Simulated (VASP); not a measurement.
# ScAu3 (Fm-3m) in VASP: a series of runs

Runs on ScAu3. Level: r2SCAN. Tasks: single point.

Everything below comes from runs of VASP 6.6.1. Logs are shortened: lines on timing, memory, paths and dates and some standing lists are left out, and cuts for length are marked.

**1. The cell of the first run**

The structure is cubic, space group Fm-3m (No. 225). Conventional cell: a = 6.629 Å, b = 6.629 Å, c = 6.629 Å, α = 90.00°, β = 90.00°, γ = 90.00°. Within 3.8 Å of Sc (site symmetry m-3m) lie 14 Au at 2.87 to 3.31 Å. Within 3.8 Å of Au (site symmetry -43m) lie 4 Sc at 2.87 Å and 10 Au at 2.87 to 3.31 Å. Au (site symmetry m-3m) has 8 Au at 2.87 Å and 6 Sc at 3.31 Å within 3.8 Å.

**2. Single point, r2SCAN**

The input, POSCAR:

```
ScAu3
1.0
    0.0000000000      3.3144900000      3.3144900000
    3.3144900000      0.0000000000      3.3144900000
    3.3144900000      3.3144900000      0.0000000000
Sc Au
1 3
Direct
    0.0000000000      0.0000000000      0.0000000000
    0.2500000000      0.2500000000      0.2500000000
    0.7500000000      0.7500000000      0.7500000000
    0.5000000000      0.5000000000      0.5000000000
```

The input, INCAR.step1:

```
  PREC = Accurate
  ENCUT = 550
  ISMEAR = -1
  SIGMA = 0.05
  LREAL = F
  LASPH = T
  NELM = 120
  NBANDS = 30
  GGA = PE
  ALGO = Normal
  EDIFF = 1E-5
  LWAVE = T
  LCHARG = F
  GGA_COMPAT = F
```

The input, INCAR.step2:

```
  PREC = Accurate
  ENCUT = 550
  EDIFF = 1E-6
  ISMEAR = -1
  SIGMA = 0.05
  LREAL = F
  LASPH = T
  NELM = 120
  ALGO = Normal
  ISIF = 2
  LWAVE = F
  LCHARG = F
  METAGGA = R2SCAN
  LMIXTAU = T
  NBANDS = 30
  ISTART = 1
  GGA_COMPAT = F
```

The input, KPOINTS:

```
Automatic mesh
0
Gamma
  2 2 2
```

Potentials or basis: VASP PAW PBE potentials, release 64 (Sc_sv, Au).

Command:

```
$ cat potpaw_PBE.64/Sc_sv/POTCAR potpaw_PBE.64/Au/POTCAR > POTCAR
$ cp INCAR.step1 INCAR
$ mpirun -np 1 vasp_std > vasp.out
$ cp INCAR.step2 INCAR
$ mpirun -np 1 vasp_std > vasp.out
```

OUTCAR:

```text
PREC = Accurate
   ENCUT = 550
   EDIFF = 1E-6
   ISMEAR = -1
   LREAL = F
   LASPH = T
   NELM = 120
   ISIF = 2
   METAGGA = R2SCAN
   ISTART = 1

 ion  position               nearest neighbor table
   1  0.000  0.000  0.000-   3 2.87   3 2.87   3 2.87   2 2.87   3 2.87   2 2.87   2 2.87   2 2.87
                             4 3.31   4 3.31   4 3.31   4 3.31   4 3.31   4 3.31
   2  0.250  0.250  0.250-   1 2.87   1 2.87   1 2.87   1 2.87   4 2.87   4 2.87   4 2.87   4 2.87
                             3 3.31   3 3.31   3 3.31   3 3.31   3 3.31   3 3.31
   3  0.750  0.750  0.750-   4 2.87   4 2.87   4 2.87   1 2.87   4 2.87   1 2.87   1 2.87   1 2.87
                             2 3.31   2 3.31   2 3.31   2 3.31   2 3.31   2 3.31
   4  0.500  0.500  0.500-   2 2.87   2 2.87   2 2.87   2 2.87   3 2.87   3 2.87   3 2.87   3 2.87
                             1 3.31   1 3.31   1 3.31   1 3.31   1 3.31   1 3.31

  LATTYP: Found a face centered cubic cell.
 ALAT       =     6.6289800000

  Lattice vectors:

 A1 = (   0.0000000000,   3.3144900000,   3.3144900000)
 A2 = (   3.3144900000,   0.0000000000,   3.3144900000)
 A3 = (   3.3144900000,   3.3144900000,   0.0000000000)

Analysis of symmetry for initial positions (statically):
=====================================================================
 Subroutine PRICEL returns:
 Original cell was already a primitive cell.

 Routine SETGRP: Setting up the symmetry group for a
 face centered cubic supercell.

 Subroutine GETGRP returns: Found 48 space group operations
 (whereof 48 operations were pure point group operations)
 out of a pool of 48 trial point group operations.

The static configuration has the point symmetry O_h .

Analysis of symmetry for dynamics (positions and initial velocities):
=====================================================================
 Subroutine PRICEL returns:
 Original cell was already a primitive cell.

 Routine SETGRP: Setting up the symmetry group for a
 face centered cubic supercell.

 Subroutine GETGRP returns: Found 48 space group operations
 (whereof 48 operations were pure point group operations)
 out of a pool of 48 trial point group operations.

The dynamic configuration has the point symmetry O_h .

 Subroutine INISYM returns: Found 48 space group operations
 (whereof 48 operations are pure point group operations),
 and found     1 'primitive' translations

----------------------------------------------------------------------------------------

                                     Primitive cell

  volume of cell :      72.8249

  direct lattice vectors                    reciprocal lattice vectors
     0.000000000  3.314490000  3.314490000    -0.150852771  0.150852771  0.150852771
     3.314490000  0.000000000  3.314490000     0.150852771 -0.150852771  0.150852771
     3.314490000  3.314490000  0.000000000     0.150852771  0.150852771 -0.150852771

  length of vectors
     4.687396710  4.687396710  4.687396710     0.261284663  0.261284663  0.261284663

  position of ions in fractional coordinates (direct lattice)
     0.000000000  0.000000000  0.000000000
     0.250000000  0.250000000  0.250000000
     0.750000000  0.750000000  0.750000000
     0.500000000  0.500000000  0.500000000

  ion indices of the primitive-cell ions
   primitive index   ion index
                 1           1
                 2           2
                 3           3
                 4           4

----------------------------------------------------------------------------------------

 KPOINTS: Automatic mesh

Automatic generation of k-mesh.
 Grid dimensions read from file:
 generate k-points for:    2    2    2

 Generating k-lattice:

  Cartesian coordinates                     Fractional coordinates (reciprocal lattice)
    -0.075426385  0.075426385  0.075426385     0.500000000  0.000000000  0.000000000
     0.075426385 -0.075426385  0.075426385     0.000000000  0.500000000  0.000000000
     0.075426385  0.075426385 -0.075426385     0.000000000  0.000000000  0.500000000

  Length of vectors
     0.130642332  0.130642332  0.130642332

  Shift w.r.t. Gamma in fractional coordinates (k-lattice)
     0.000000000  0.000000000  0.000000000

 Subroutine IBZKPT returns following result:
 ===========================================

 Found      3 irreducible k-points:

 Following reciprocal coordinates:
            Coordinates               Weight
  0.000000  0.000000  0.000000      1.000000
  0.500000  0.000000  0.000000      4.000000
  0.500000  0.500000  0.000000      3.000000
   k-points           NKPTS =      3   k-points in BZ     NKDIM =      3   number of bands    NBANDS=     30
   number of dos      NEDOS =    301   number of ions     NIONS =      4
   total plane-waves  NPLWV =  46656
   dimension x,y,z NGX =    36 NGY =   36 NGZ =   36
   dimension x,y,z NGXF=    72 NGYF=   72 NGZF=   72
   ions per type =               1   3
   NGX,Y,Z   is equivalent  to a cutoff of  12.77, 12.77, 12.77 a.u.
   NGXF,Y,Z  is equivalent  to a cutoff of  25.54, 25.54, 25.54 a.u.
 SYSTEM =  unknown system
   PREC   = accura    normal or accurate (medium, high low for compatibility)
   ISTART =      1    job   : 0-new  1-cont  2-samecut
   ICHARG =      0    charge: 1-file 2-atom 10-const
   ISPIN  =      1    spin polarized calculation?
   LNONCOLLINEAR =      F non collinear calculations
   LSORBIT =      F    spin-orbit coupling
   LASPH  =      T    aspherical Exc in radial PAW
   ENCUT  =  550.0 eV  40.42 Ry    6.36 a.u.   8.96  8.96  8.96*2*pi/ulx,y,z
   NELM   =    120;   NELMIN=  2; NELMDL=  0     # of ELM steps
   EDIFF  = 0.1E-05   stopping-criterion for ELM
   LREAL  =      F    real-space projection
   EDIFFG = 0.1E-04   stopping-criterion for IOM
   NSW    =      0    number of steps for IOM
   IBRION =     -1    ionic relax: 0-MD 1-quasi-New 2-CG
   NFREE  =      0    steps in history (QN), initial steepest desc. (CG)
   ISIF   =      2    stress and relaxation
   ISYM   =      2    0-nonsym 1-usesym 2-fastsym
   POTIM  = 0.5000    time-step for ionic-motion
   TEBEG  =    0.0;   TEEND  =   0.0 temperature during run
   PSTRESS=    0.0 pullay stress
   NELECT =      44.0000    total number of electrons
   NUPDOWN=      -1.0000    fix difference up-down
   EMIN   =  10.00;   EMAX   =-10.00  energy-range for DOS
   EFERMI =   0.00;   METHOD = LEGACY
   ISMEAR =    -1;   SIGMA  =   0.05  broadening in eV -4-tet -1-fermi 0-gaus
   EFERMI_NEDOS =   21; number of points for ismear=-14 and -15
   IALGO  =     38    algorithm
   IMIX   =      4    mixing-type and parameters
     AMIX     =   0.40;   BMIX     =  1.00
     AMIX_MAG =   1.60;   BMIX_MAG =  1.00
  volume/ion in A,a.u.               =      18.21       122.86
  Fermi-wavevector in a.u.,A,eV,Ry     =   1.383988  2.615358 26.060912  1.915423
  Thomas-Fermi vector in A             =   2.508534
   LORBIT       =      0    0 simple, 1 ext, 2 COOP (PROOUT), +10 PAW based schemes
   METAGGA = R2SCAN    functional components
   LHFCALC =     F    Hartree Fock is set to
   AEXX    =    0.0000 exact exchange contribution
   IVDW    =     0    specifies the selected vdW correction
   LEPSILON=     F    determine dielectric tensor
   LRPA    =     F    only Hartree local field effects (RPA)
 non-spin polarized calculation
  energy-cutoff  :      550.00
  volume of cell :       72.82
 maximum number of plane-waves:      2120
 NGX is ok and might be reduce to    36
   NGX = 17   NGY = 17   NGZ = 17

 number of electron      43.9999999 magnetization

 Free energy of the ion-electron system (eV)
  ---------------------------------------------------
  ext. energy  EPLUGINS =         0.00000000
  ---------------------------------------------------
  free energy    TOTEN  =      -165.29245140 eV

  energy without entropy =     -165.29187181  energy(sigma->0) =     -165.29216161

 E-fermi :   8.0840     XC(G=0): -13.0109

 val. band max:        7.6875713382   @ k =   0.5000   0.5000   0.0000
 cond. band min:       8.4863946557   @ k =   0.5000   0.0000   0.0000
 fundamental gap:      0.7988233175
 Fermi energy:         8.0839944818

 k-point     1 :       0.0000    0.0000    0.0000
  band No.  band energies     occupation
      1     -44.7693      2.00000
      2     -22.3812      2.00000
      3     -22.3812      2.00000
      4     -22.3812      2.00000
      5      -1.2361      2.00000
      6       1.4474      2.00000
[... 22 lines left out ...]
     29      14.3124      0.00000
     30      14.3124      0.00000

 k-point     2 :       0.5000    0.0000    0.0000
  band No.  band energies     occupation
      1     -44.7688      2.00000
      2     -22.3886      2.00000
      3     -22.3816      2.00000
      4     -22.3816      2.00000
      5       1.0029      2.00000
      6       2.0874      2.00000
[... 22 lines left out ...]
     29      14.0693      0.00000
     30      14.4025      0.00000

 k-point     3 :       0.5000    0.5000    0.0000
  band No.  band energies     occupation
      1     -44.7686      2.00000
      2     -22.3896      2.00000
      3     -22.3815      2.00000
      4     -22.3815      2.00000
      5       1.1451      2.00000
      6       1.1485      2.00000
[... 22 lines left out ...]
     29      12.9569      0.00000
     30      13.6048      0.00000

------------------------ aborting loop because EDIFF is reached ----------------------------------------

  FORCE on cell =-STRESS in cart. coord.  units (eV):
  Direction    XX          YY          ZZ          XY          YZ          ZX
  --------------------------------------------------------------------------------------
  -------------------------------------------------------------------------------------
  Total       -0.5114143     -0.5114143     -0.5114143      0.0000000     -0.0000000      0.0000000
  in kB      -11.2513149    -11.2513149    -11.2513149      0.0000000     -0.0000000      0.0000000
  external PRESSURE =     -11.2513149 kB  Pullay stress =       0.0000000 kB

 VOLUME and BASIS-vectors are now :
 -----------------------------------------------------------------------------
  energy-cutoff  :      550.00
  volume of cell :       72.82
      direct lattice vectors                 reciprocal lattice vectors
     0.000000000  3.314490000  3.314490000    -0.150852771  0.150852771  0.150852771
     3.314490000  0.000000000  3.314490000     0.150852771 -0.150852771  0.150852771
     3.314490000  3.314490000  0.000000000     0.150852771  0.150852771 -0.150852771

 POSITION                                       TOTAL-FORCE (eV/Angst)
 -----------------------------------------------------------------------------------
      0.00000      0.00000      0.00000         0.000000      0.000000     -0.000000
      1.65725      1.65725      1.65725        -0.000000     -0.000000      0.000000
      4.97174      4.97174      4.97174         0.000000      0.000000     -0.000000
      3.31449      3.31449      3.31449         0.000000      0.000000     -0.000000
 -----------------------------------------------------------------------------------
    total drift:                                0.000000      0.000000      0.000000

  FREE ENERGIE OF THE ION-ELECTRON SYSTEM (eV)
  ---------------------------------------------------
  free  energy   TOTEN  =      -165.2924514037 eV

  energy  without entropy=     -165.2918718111  energy(sigma->0) =     -165.29216161
```

Wall time 38 s (1 thread of Intel Xeon Platinum 8559C (Emerald Rapids), shared host); peak memory 0.22 GiB.

What came out:

```
Free energy            : -165.2925 eV
Pressure               : -1.1 GPa
Band gap on the k mesh : zero (bands 22 and 23 overlap by 1.26 eV)
```

Caveat: the k points lie up to 0.82 Å⁻¹ apart, too coarse for converged energies and pressures of a metal; the PAW data sets were made with another functional, which shifts forces and pressure a little; spin-orbit coupling is left out, which moves the levels of the heavy elements.

**3. Single point, r2SCAN**

POSCAR is that of step 2.

The input, INCAR.step1:

```
ALGO = Normal
EDIFF = 1E-5
ENCUT = 550
GGA = PE
GGA_COMPAT = F
ISMEAR = -1
LASPH = T
LCHARG = F
LREAL = F
LWAVE = T
NBANDS = 30
NELM = 120
PREC = Accurate
SIGMA = 0.05
```

The input, INCAR.step2:

```
ALGO = Normal
EDIFF = 1E-6
ENCUT = 550
GGA_COMPAT = F
ISIF = 2
ISMEAR = -1
ISTART = 1
LASPH = T
LCHARG = F
LMIXTAU = T
LREAL = F
LWAVE = F
METAGGA = R2SCAN
NBANDS = 30
NELM = 120
PREC = Accurate
SIGMA = 0.05
```

The input, KPOINTS:

```
k-points
0
Gamma
  3 3 3
```

Potentials or basis: VASP PAW PBE potentials, release 64 (Sc_sv, Au).

Command:

```
$ cat potpaw_PBE.64/Sc_sv/POTCAR potpaw_PBE.64/Au/POTCAR > POTCAR
$ cp INCAR.step1 INCAR
$ mpirun -np 1 vasp_std > vasp.out
$ cp INCAR.step2 INCAR
$ mpirun -np 1 vasp_std > vasp.out
```

It took 42 s on 1 thread of Intel Xeon Platinum 8559C (Emerald Rapids), shared host; peak memory 0.21 GiB.

The run converged. Its results:

```
Free energy            : -165.5933 eV
Pressure               : 0.5 GPa
Band gap on the k mesh : zero (bands 22 and 23 overlap by 1.27 eV)
```

Levels at points of the mesh, in eV from the Fermi level:
```
           k point  band 18  band 19  band 20  band 21  band 22  band 23  band 24  band 25
(0.00, 0.00, 0.00)    -3.29    -3.28    -3.28     1.16     1.16     1.16     2.20     2.60
```

Caveat: the k points lie up to 0.55 Å⁻¹ apart, too coarse for converged energies and pressures of a metal; the PAW data sets were made with another functional, which shifts forces and pressure a little; spin-orbit coupling is left out, which moves the levels of the heavy elements.

**4. Single point, r2SCAN**

POSCAR is that of step 3.

The input, INCAR.step1:

```
SYSTEM = ScAu3
PREC = Accurate
ENCUT = 550
ISMEAR = -1
SIGMA = 0.05
LREAL = .False.
LASPH = .True.
NELM = 120
NBANDS = 30
GGA = PE
ALGO = Normal
EDIFF = 1E-5
LWAVE = .True.
LCHARG = .False.
GGA_COMPAT = .False.
```

The input, INCAR.step2:

```
SYSTEM = ScAu3
PREC = Accurate
ENCUT = 550
EDIFF = 1E-6
ISMEAR = -1
SIGMA = 0.05
LREAL = .False.
LASPH = .True.
NELM = 120
ALGO = Normal
ISIF = 2
LWAVE = .False.
LCHARG = .True.
METAGGA = R2SCAN
LMIXTAU = .True.
LELF = .True.
LVHAR = .True.
NBANDS = 30
ISTART = 1
GGA_COMPAT = .False.
```

The input, KPOINTS:

```
regular mesh
0
Gamma
  3 3 3
  0 0 0
```

Command:

```
$ cat potpaw_PBE.64/Sc_sv/POTCAR potpaw_PBE.64/Au/POTCAR > POTCAR
$ cp INCAR.step1 INCAR
$ mpirun -np 1 vasp_std > vasp.out
$ cp INCAR.step2 INCAR
$ mpirun -np 1 vasp_std > vasp.out
```

It took 44 s on 1 thread of Intel Xeon Platinum 8559C (Emerald Rapids), shared host; peak memory 0.22 GiB.

It converged, with:

| Quantity | Value |
| --- | --- |
| Free energy | -165.5933 eV |
| Pressure | 0.5 GPa |
| Band gap on the k mesh | zero (bands 22 and 23 overlap by 1.27 eV) |

Levels at points of the mesh, in eV from the Fermi level:
```
           k point  band 19  band 20  band 21  band 22  band 23  band 24
(0.00, 0.00, 0.00)    -3.28    -3.28     1.16     1.16     1.16     2.20
```

Caveat: the k points lie up to 0.55 Å⁻¹ apart, too coarse for converged energies and pressures of a metal; the PAW data sets were made with another functional, which shifts forces and pressure a little; spin-orbit coupling is left out, which moves the levels of the heavy elements.

The gap in the log of VASP goes by the Fermi energy; the results here count the filled bands.